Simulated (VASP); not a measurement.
# Co2Ge (P6_3/mmc) in VASP: further runs, part 2 of 2

VASP 6.6.1.

### Step 3. Relaxation of cell and atoms, PBEsol, target pressure 3 GPa, at which the enthalpy is minimised

This run uses another cell than the first one, of 10.78 Å³/atom.

INCAR reads:

```
PREC = Accurate
ENCUT = 600
EDIFF = 1E-6
ISMEAR = 0
SIGMA = 0.1
LREAL = False
LASPH = True
NELM = 100
ALGO = Fast
ISIF = 3
LWAVE = False
LCHARG = False
GGA = PS
IBRION = 2
NSW = 70
EDIFFG = -0.008
PSTRESS = 30.0
```

KPOINTS reads:

```
Automatic mesh
0
Gamma
  12 12 8
```

POSCAR reads:

```
Co2Ge
1.0
    3.9103560357      0.0000000000      0.0000000000
   -1.9551780179      3.3864676648      0.0000000000
    0.0000000000      0.0000000000      4.8852089912
Co Ge
4 2
Direct
    0.6666666667      0.3333333333      0.2500000000
    0.0000000000      0.0000000000      0.5000000000
    0.0000000000      0.0000000000      0.0000000000
    0.3333333333      0.6666666667      0.7500000000
    0.3333333333      0.6666666667      0.2500000000
    0.6666666667      0.3333333333      0.7500000000
```

Potentials or basis: VASP PAW PBE potentials, release 64 (Co, Ge_d).

Launch:

```
$ cat potpaw_PBE.64/Co/POTCAR potpaw_PBE.64/Ge_d/POTCAR > POTCAR
$ mpirun -np 1 vasp_std > vasp.out
```

OUTCAR:

```text
PREC = Accurate
   ENCUT = 600
   EDIFF = 1E-6
   ISMEAR = 0
   LREAL = False
   LASPH = True
   NELM = 100
   ISIF = 3
   GGA = PS
   IBRION = 2
   NSW = 70
   EDIFFG = -0.008
   PSTRESS = 30.0

 ion  position               nearest neighbor table
   1  0.667  0.333  0.250-   5 2.26   5 2.26   5 2.26   6 2.44   6 2.44   2 2.57   3 2.57   2 2.57
                             3 2.57   2 2.57   3 2.57
   2  0.000  0.000  0.500-   3 2.44   3 2.44   4 2.57   5 2.57   6 2.57   1 2.57   1 2.57   6 2.57
                             4 2.57   5 2.57   1 2.57   6 2.57   4 2.57   5 2.57
   3  0.000  0.000  0.000-   2 2.44   2 2.44   4 2.57   5 2.57   6 2.57   1 2.57   1 2.57   6 2.57
                             4 2.57   5 2.57   1 2.57   6 2.57   4 2.57   5 2.57
   4  0.333  0.667  0.750-   6 2.26   6 2.26   6 2.26   5 2.44   5 2.44   2 2.57   3 2.57   3 2.57
                             2 2.57   3 2.57   2 2.57
   5  0.333  0.667  0.250-   1 2.26   1 2.26   1 2.26   4 2.44   4 2.44   3 2.57   2 2.57   3 2.57
                             2 2.57   3 2.57   2 2.57
   6  0.667  0.333  0.750-   4 2.26   4 2.26   4 2.26   1 2.44   1 2.44   3 2.57   2 2.57   2 2.57
                             3 2.57   2 2.57   3 2.57

  LATTYP: Found a hexagonal cell.
 ALAT       =     3.9103560357
 C/A-ratio  =     1.2493003058

  Lattice vectors:

 A1 = (   3.9103560357,   0.0000000000,   0.0000000000)
 A2 = (  -1.9551780179,   3.3864676648,   0.0000000000)
 A3 = (   0.0000000000,   0.0000000000,   4.8852089912)

Analysis of symmetry for initial positions (statically):
=====================================================================
 Subroutine PRICEL returns:
 Original cell was already a primitive cell.

 Routine SETGRP: Setting up the symmetry group for a
 hexagonal supercell.

 Subroutine GETGRP returns: Found 24 space group operations
 (whereof 12 operations were pure point group operations)
 out of a pool of 24 trial point group operations.

The static configuration has the point symmetry D_3d.
 The point group associated with its full space group is D_6h.

Analysis of symmetry for dynamics (positions and initial velocities):
=====================================================================
 Subroutine PRICEL returns:
 Original cell was already a primitive cell.

 Routine SETGRP: Setting up the symmetry group for a
 hexagonal supercell.

 Subroutine GETGRP returns: Found 24 space group operations
 (whereof 12 operations were pure point group operations)
 out of a pool of 24 trial point group operations.

The dynamic configuration has the point symmetry D_3d.
 The point group associated with its full space group is D_6h.

 Subroutine INISYM returns: Found 24 space group operations
 (whereof 12 operations are pure point group operations),
 and found     1 'primitive' translations

----------------------------------------------------------------------------------------

                                     Primitive cell

  volume of cell :      64.6914

  direct lattice vectors                    reciprocal lattice vectors
     3.910356036  0.000000000  0.000000000     0.255731189  0.147646471  0.000000000
    -1.955178018  3.386467665  0.000000000     0.000000000  0.295292942  0.000000000
     0.000000000  0.000000000  4.885208991     0.000000000  0.000000000  0.204699533

  length of vectors
[... 71 lines left out ...]
 [... further k-points ...]
   k-points           NKPTS =     95   k-points in BZ     NKDIM =     95   number of bands    NBANDS=     38
   number of dos      NEDOS =    301   number of ions     NIONS =      6
   total plane-waves  NPLWV =  40960
   dimension x,y,z NGX =    32 NGY =   32 NGZ =   40
   dimension x,y,z NGXF=    64 NGYF=   64 NGZF=   80
   ions per type =               4   2
   NGX,Y,Z   is equivalent  to a cutoff of  13.60, 13.60, 13.61 a.u.
   NGXF,Y,Z  is equivalent  to a cutoff of  27.21, 27.21, 27.22 a.u.
 SYSTEM =  unknown system
   PREC   = accura    normal or accurate (medium, high low for compatibility)
   ISTART =      0    job   : 0-new  1-cont  2-samecut
   ICHARG =      2    charge: 1-file 2-atom 10-const
   ISPIN  =      1    spin polarized calculation?
   LNONCOLLINEAR =      F non collinear calculations
   LSORBIT =      F    spin-orbit coupling
   LASPH  =      T    aspherical Exc in radial PAW
   ENCUT  =  600.0 eV  44.10 Ry    6.64 a.u.   7.81  7.81  9.76*2*pi/ulx,y,z
   NELM   =    100;   NELMIN=  2; NELMDL= -5     # of ELM steps
   EDIFF  = 0.1E-05   stopping-criterion for ELM
   LREAL  =      F    real-space projection
   EDIFFG = -.8E-02   stopping-criterion for IOM
   NSW    =     70    number of steps for IOM
   IBRION =      2    ionic relax: 0-MD 1-quasi-New 2-CG
   NFREE  =      1    steps in history (QN), initial steepest desc. (CG)
   ISIF   =      3    stress and relaxation
   ISYM   =      2    0-nonsym 1-usesym 2-fastsym
   POTIM  = 0.5000    time-step for ionic-motion
   TEBEG  =    0.0;   TEEND  =   0.0 temperature during run
   PSTRESS=   30.0 pullay stress
   NELECT =      64.0000    total number of electrons
   NUPDOWN=      -1.0000    fix difference up-down
   EMIN   =  10.00;   EMAX   =-10.00  energy-range for DOS
   EFERMI =   0.00;   METHOD = LEGACY
   ISMEAR =     0;   SIGMA  =   0.10  broadening in eV -4-tet -1-fermi 0-gaus
   EFERMI_NEDOS =   21; number of points for ismear=-14 and -15
   IALGO  =     68    algorithm
   IMIX   =      4    mixing-type and parameters
     AMIX     =   0.40;   BMIX     =  1.00
     AMIX_MAG =   1.60;   BMIX_MAG =  1.00
  volume/ion in A,a.u.               =      10.78        72.76
  Fermi-wavevector in a.u.,A,eV,Ry     =   1.631246  3.082607 36.204590  2.660962
  Thomas-Fermi vector in A             =   2.723413
   LORBIT       =      0    0 simple, 1 ext, 2 COOP (PROOUT), +10 PAW based schemes
   GGA     = PS    functional components
   LHFCALC =     F    Hartree Fock is set to
   AEXX    =    0.0000 exact exchange contribution
   IVDW    =     0    specifies the selected vdW correction
   LEPSILON=     F    determine dielectric tensor
   LRPA    =     F    only Hartree local field effects (RPA)
 conjugate gradient relaxation of ions
 non-spin polarized calculation
 RMM-DIIS sequential band-by-band and
 Gauss-broadening in eV      SIGMA  =   0.10
  energy-cutoff  :      600.00
  volume of cell :       64.69
 maximum number of plane-waves:      2190
 NGX is ok and might be reduce to    32
   NGX = 15   NGY = 15   NGZ = 19

--------------------------------------- Ionic step        1  -------------------------------------------

 number of electron      64.0000036 magnetization

 Free energy of the ion-electron system (eV)
  ---------------------------------------------------
  ext. energy  EPLUGINS =         0.00000000
  ---------------------------------------------------
  free energy    TOTEN  =       -41.79508113 eV

  energy without entropy =      -41.76537377  energy(sigma->0) =      -41.78022745

------------------------ aborting loop because EDIFF is reached ----------------------------------------

  FORCE on cell =-STRESS in cart. coord.  units (eV):
  Direction    XX          YY          ZZ          XY          YZ          ZX
  --------------------------------------------------------------------------------------
  -------------------------------------------------------------------------------------
  Total        2.9902799      2.9902799      2.5094057     -0.0000000     -0.0000000      0.0000000
  in kB       74.0586924     74.0586924     62.1491341     -0.0000000     -0.0000000      0.0000000
  external PRESSURE =      40.0888397 kB  Pullay stress =      30.0000000 kB
[... 197 lines left out ...]
--------------------------------------- Ionic step        6  -------------------------------------------

 number of electron      64.0000026 magnetization

 Free energy of the ion-electron system (eV)
  ---------------------------------------------------
  ext. energy  EPLUGINS =         0.00000000
  ---------------------------------------------------
  free energy    TOTEN  =       -41.82684005 eV

  energy without entropy =      -41.79652267  energy(sigma->0) =      -41.81168136

 E-fermi :  11.0240     XC(G=0): -13.8376

 val. band max:       11.0177636046   @ k =   0.3333   0.2500   0.5000
 cond. band min:      11.0257654468   @ k =   0.2500   0.0000   0.2500
 fundamental gap:      0.0080018421
 Fermi energy:        11.0239510224

 k-point     1 :       0.0000    0.0000    0.0000
  band No.  band energies     occupation
      1     -13.3589      2.00000
      2     -13.3498      2.00000
      3     -13.3261      2.00000
      4     -13.3261      2.00000
      5     -13.2876      2.00000
      6     -13.2876      2.00000
[... 973 lines left out ...]
     37      14.4554      0.00000
     38      15.3709      0.00000

 [... further k-points ...]

------------------------ aborting loop because EDIFF is reached ----------------------------------------

  FORCE on cell =-STRESS in cart. coord.  units (eV):
  Direction    XX          YY          ZZ          XY          YZ          ZX
  --------------------------------------------------------------------------------------
  -------------------------------------------------------------------------------------
  Total        1.2653333      1.2653333      1.2350651     -0.0000000     -0.0000000      0.0000000
  in kB       30.8594925     30.8594925     30.1212971     -0.0000000     -0.0000000      0.0000000
  external PRESSURE =       0.6134274 kB  Pullay stress =      30.0000000 kB
[... 25 lines left out ...]
  energy  without entropy=      -41.7965226739  energy(sigma->0) =      -41.81168136

  enthalpy is  TOTEN    =       -40.5967485182 eV   P V=        1.2300915284

 reached required accuracy - stopping structural energy minimisation
```

OSZICAR:

```text
N       E                     dE             d eps       ncg     rms          rms(c)
DAV:   1     0.628033254023E+03    0.62803E+03   -0.30208E+04  8136   0.448E+03
DAV:   2     0.657171189846E+02   -0.56232E+03   -0.54189E+03  7220   0.870E+02
DAV:   3    -0.405372836204E+02   -0.10625E+03   -0.10094E+03  7252   0.263E+02
[... 71 lines left out ...]
RMM:   2    -0.418268870826E+02    0.46179E-04   -0.54965E-04  8991   0.226E-01    0.582E-02
RMM:   3    -0.418269599134E+02   -0.72831E-04   -0.26994E-04  9177   0.154E-01    0.134E-01
RMM:   4    -0.418268467408E+02    0.11317E-03   -0.11373E-04  8446   0.107E-01    0.196E-02
RMM:   5    -0.418268403010E+02    0.64397E-05   -0.18919E-05  9298   0.376E-02    0.503E-03
RMM:   6    -0.418268400466E+02    0.25444E-06   -0.52308E-06  7916   0.207E-02
   6 F= -.40596749E+02 E0= -.40581590E+02  d E =-.129823E-01
```

CONTCAR:

```text
Co2Ge
   1.00000000000000
     3.9324490623911741   -0.0000000000005483    0.0000000000000000
    -1.9662245312463444    3.4056007871623533    0.0000000000000000
     0.0000000000000000   -0.0000000000000000    4.9053490038729377
  Co              Ge
     4     2
Direct
     0.6666666667000030    0.3333333332999970    0.2500000000000000
     0.0000000000000000    0.0000000000000000    0.5000000000000000
     0.0000000000000000    0.0000000000000000    0.0000000000000000
     0.3333333332999970    0.6666666667000030    0.7500000000000000
     0.3333333332999970    0.6666666667000030    0.2500000000000000
     0.6666666667000030    0.3333333332999970    0.7500000000000000

  0.00000000E+00  0.00000000E+00  0.00000000E+00
  0.00000000E+00  0.00000000E+00  0.00000000E+00
  0.00000000E+00  0.00000000E+00  0.00000000E+00
  0.00000000E+00  0.00000000E+00  0.00000000E+00
  0.00000000E+00  0.00000000E+00  0.00000000E+00
  0.00000000E+00  0.00000000E+00  0.00000000E+00
```

It took 14 min on 1 thread of AMD EPYC 9R45 (Zen 5), shared host; peak memory 0.35 GiB.

What came out:

```yaml
Free_energy: -41.8268 eV
Relaxed_volume: 10.95 Å³/atom
Relaxed_cell: a = 3.932 Å, b = 3.932 Å, c = 4.905 Å, α = 90.00°, β = 90.00°, γ = 120.00°
Space_group_after_relaxing_to_0.1_Å: P6_3/mmc (No. 194)
Energy_change_on_relaxing_the_run_minimises_the_enthalpy: -5.3 meV/atom
Ionic_steps: 6
Pressure_after_relaxing: 3.1 GPa
Band_gap_on_the_k_mesh: zero (bands 32 and 33 overlap by 0.67 eV)
```

The path:
```tsv
step	energy change (eV)	largest force (eV/Å)	pressure (GPa)	volume (Å³)
1	0.0000	0.0000	7.01	64.69
2	-0.0339	0.0000	-2.39	67.25
3	-0.0323	0.0000	2.58	65.72
4	-0.0304	0.0000	3.36	65.62
5	-0.0313	0.0000	3.15	65.67
6	-0.0318	0.0000	3.06	65.69
```

Final structure:
```yaml
crystal:
  lattice:
    - [3.93245, 0.00000, 0.00000]
    - [-1.96622, 3.40560, 0.00000]
    - [0.00000, 0.00000, 4.90535]
  atoms:
    - { symbol: Co, position: [0.66667, 0.33333, 0.25000] }
    - { symbol: Co, position: [0.00000, 0.00000, 0.50000] }
    - { symbol: Co, position: [0.00000, 0.00000, 0.00000] }
    - { symbol: Co, position: [0.33333, 0.66667, 0.75000] }
    - { symbol: Ge, position: [0.33333, 0.66667, 0.25000] }
    - { symbol: Ge, position: [0.66667, 0.33333, 0.75000] }
```

Caveat: the cell is relaxed towards a set pressure, so the run minimises the enthalpy, not the energy; the PAW data sets were made with another functional, which shifts forces and pressure a little; the run has no spin polarisation.
